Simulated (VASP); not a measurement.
# Which magnetic order does Cr2CdS4 take?, part 3 of 3

Wanted: the lowest of several collinear orders of Cr2CdS4. The start is a cell from a database of measured crystal structures.

VASP 6.6.1, plane waves and PAW; the level of theory is named at each step.

Still holding for the runs below: The magnetic state follows from one typed start and may not be the lowest.

So far, largest spin moment in the PAW sphere (μB): step 2 (magnetic order, start order ferro, PBE, DFT+U, from parallel moments) 3.13; step 3 (magnetic order, start order antiferro) 3.05.

### Step 4. Magnetic order, start order ferri

Level of this step: PBE, DFT+U (Cr d 3.5 eV), spin-polarised, from moments of both signs; plane waves and PAW (Cr_pv, Cd, S) (VASP).

Input file INCAR:

```
SYSTEM = Cr2CdS4
PREC = Normal
ENCUT = 350
EDIFF = 1E-06
NELM = 150
ISMEAR = -1
SIGMA = 0.1
LREAL = .FALSE.
ALGO = Normal
GGA = PE
NBANDS = 77
ISPIN = 2
MAGMOM = 3 3 3 -3 0 0 0 0 0 0 0 0 0 0
LDAU = .TRUE.
LDAUTYPE = 2
LDAUL = 2 -1 -1
LDAUU = 3.5 0 0
LDAUJ = 0 0 0
LDAUPRINT = 1
LASPH = .TRUE.
LMAXMIX = 4
LORBIT = 11
LWAVE = .FALSE.
LCHARG = .FALSE.
KPAR = 4
AMIX = 0.2
BMIX = 1E-04
AMIX_MAG = 0.8
BMIX_MAG = 1E-04
```

Input file POSCAR:

```
Cr2CdS4
1.0
    0.0000000000      5.1087000000      5.1087000000
    5.1087000000      0.0000000000      5.1087000000
    5.1087000000      5.1087000000      0.0000000000
Cr Cd S
4 2 8
Direct
    0.6250000000      0.6250000000      0.6250000000
    0.1250000000      0.6250000000      0.6250000000
    0.6250000000      0.6250000000      0.1250000000
    0.6250000000      0.1250000000      0.6250000000
    0.0000000000      0.0000000000      0.0000000000
    0.2500000000      0.2500000000      0.2500000000
    0.3893000000      0.3893000000      0.3893000000
    0.4179000000      0.8607000000      0.8607000000
    0.3893000000      0.3893000000      0.8321000000
    0.8607000000      0.4179000000      0.8607000000
    0.8321000000      0.3893000000      0.3893000000
    0.8607000000      0.8607000000      0.8607000000
    0.3893000000      0.8321000000      0.3893000000
    0.8607000000      0.8607000000      0.4179000000
```

Input file KPOINTS:

```
Automatic mesh
0
Gamma
6 6 6
0 0 0
```

Potentials, in the order of the species: Cr_pv, Cd and S (PBE family, release 64).

The run is started by

```console
> mpirun -np 4 vasp_std
```

Output:

```text
[... set-up lines as in an earlier step ...]
 entering main loop
       N       E                     dE             d eps       ncg     rms          rms(c)
DAV:   1     0.101807678507E+04    0.10181E+04   -0.50238E+04 11336   0.115E+03
DAV:   2     0.255647517982E+02   -0.99251E+03   -0.94288E+03 10536   0.359E+02
DAV:   3    -0.742512070199E+02   -0.99816E+02   -0.97235E+02 12155   0.113E+02
DAV:   4    -0.776119372942E+02   -0.33607E+01   -0.33457E+01 11752   0.197E+01
[...]
DAV:  16    -0.738026478060E+02   -0.23189E-04   -0.23034E-05 12020   0.305E-02    0.158E-02
DAV:  17    -0.738026489542E+02   -0.11482E-05   -0.67724E-06 10232   0.111E-02    0.109E-02
DAV:  18    -0.738026490346E+02   -0.80383E-07   -0.48037E-07  6395   0.357E-03
   1 F= -.73802649E+02 E0= -.73802405E+02  d E =-.487881E-03  mag=     6.0000
```

It took 9.2 min on 4 MPI ranks of AMD EPYC 7R13 (Zen 3), shared host; peak memory 2.3 GiB.

From OUTCAR (step 4):

```text
  Total        8.4245034      8.4245034      8.4245034      0.2572625      0.2572625     -0.2572625
  in kB       50.6166847     50.6166847     50.6166847      1.5457024      1.5457024     -1.5457024
  external PRESSURE =      50.6166847 kB  Pullay stress =       0.0000000 kB

 POSITION                                       TOTAL-FORCE (eV/Angst)
 -----------------------------------------------------------------------------------
      6.38587      6.38587      6.38587         0.000000      0.000000      0.000000
      6.38587      3.83152      3.83152         0.000000      0.000000      0.000000
      3.83152      3.83152      6.38587        -0.000000      0.000000     -0.000000
      3.83152      6.38587      3.83152         0.000000      0.000000      0.000000
      0.00000      0.00000      0.00000        -0.008431      0.008431     -0.008431
      2.55435      2.55435      2.55435         0.008431     -0.008431      0.008431
      3.97763      3.97763      3.97763        -0.018888     -0.031338     -0.018888
      8.79412      6.53198      6.53198         0.018888     -0.018888     -0.031338
      6.23977      6.23977      3.97763         0.031338      0.018888     -0.018888
      6.53198      8.79412      6.53198         0.024463     -0.024463      0.024463
      3.97763      6.23977      6.23977        -0.018888      0.018888      0.031338
      8.79412      8.79412      8.79412         0.018888      0.031338      0.018888
      6.23977      3.97763      6.23977        -0.024463      0.024463     -0.024463
      6.53198      6.53198      8.79412        -0.031338     -0.018888      0.018888
 -----------------------------------------------------------------------------------
    total drift:                                0.000000      0.000000      0.000000

  FREE ENERGIE OF THE ION-ELECTRON SYSTEM (eV)
  ---------------------------------------------------
  free  energy   TOTEN  =       -73.8026490346 eV

  energy  without entropy=      -73.8021611539  energy(sigma->0) =      -73.80240509

 magnetization (x)
# of ion       s       p       d       tot
------------------------------------------
    1        0.035   0.037   3.021   3.092
    2        0.035   0.037   3.021   3.092
    3        0.035   0.037   3.021   3.092
    4       -0.019  -0.025  -2.969  -3.012
    5        0.004   0.005  -0.003   0.005
    6        0.004   0.005  -0.003   0.005
    7       -0.003  -0.039   0.000  -0.042
    8       -0.003  -0.039   0.000  -0.042
    9       -0.003  -0.039   0.000  -0.042
   10       -0.009  -0.104   0.000  -0.113
   11       -0.003  -0.039   0.000  -0.042
   12       -0.003  -0.039   0.000  -0.042
   13       -0.009  -0.104   0.000  -0.113
   14       -0.003  -0.039   0.000  -0.042
--------------------------------------------------
tot          0.059  -0.349   6.087   5.797

[... 1 part as in an earlier step ...]

[... 2 further parts left out ...]
[key lines of the parts left out:]
E-fermi :   5.0934
```

Spin moment in the PAW sphere by atom:

```
atom  spin moment in the PAW sphere (μB)
 Cr1                                3.09
 Cr2                                3.09
 Cr3                                3.09
 Cr4                               -3.01
 Cd5                                0.01
 Cd6                                0.01
  S7                               -0.04
  S8                               -0.04
  S9                               -0.04
 S10                               -0.11
 S11                               -0.04
 S12                               -0.04
 S13                               -0.11
 S14                               -0.04
```

The largest moment at the end is 3.09 μB, and the moments of the cell sum to 6.00 μB.

### Step 5. Summary

This step: collinear magnetic orders, PBE, DFT+U (Cr d 3.5 eV); plane waves and PAW (VASP 6.6.1).

This step runs nothing: it gathers the runs above.

Numbers from this step:

```
mean moment in the lowest run : 3.131 μB
```

Orders, by row:

```
    order  signs  energy above the lowest (meV/magnetic atom)  total moment (μB)  mean moment on carriers (μB)  gap on the mesh (eV)  signs at the end, of the atoms given a moment
    ferro   ++++                                            0                 12                         3.131                 1.279                                           ++++
antiferro   ++--                                        51.01                  0                         3.053                 1.348                                           ++--
    ferri   +++-                                        38.29                  6                         3.072                 1.314                                           +++-
```

### Step 6. Results

| Item | Value |
| --- | --- |
| lowest order | fm |
| mean moment in the lowest run | 3.13 μB |

The lowest run started as ferro and holds 3.13 μB on average over the atoms that were given a moment; the next state, from ferri, lies 38.3 meV a magnetic atom higher. It ends with the signs ++++ and a net moment of 12.00 μB a cell: all moments parallel. The cell was not relaxed for each state; their pressures run from 5.0 to 5.1 GPa, which can move the order. Only these collinear orders were tried, and their comparison leaves spin-orbit coupling out.

[Lines on the potential files, build, host, timing and source positions are cut from VASP's logs without a mark.]

[Logs are printed without paths, hosts, clocks, repeated set-up lines and the standing remarks that a program may print on its own settings, such as how far it seeks lower states.]

[Hosts, paths, dates, database ids (printed as entryN), source tags and the programs' standing remarks are cut or masked in the printed files.]

[Runs that stopped without an error message from VASP are left out.]

[In band tables of VASP the shares of atoms and orbitals are scaled to a sum of 1 inside the atoms' spheres.]
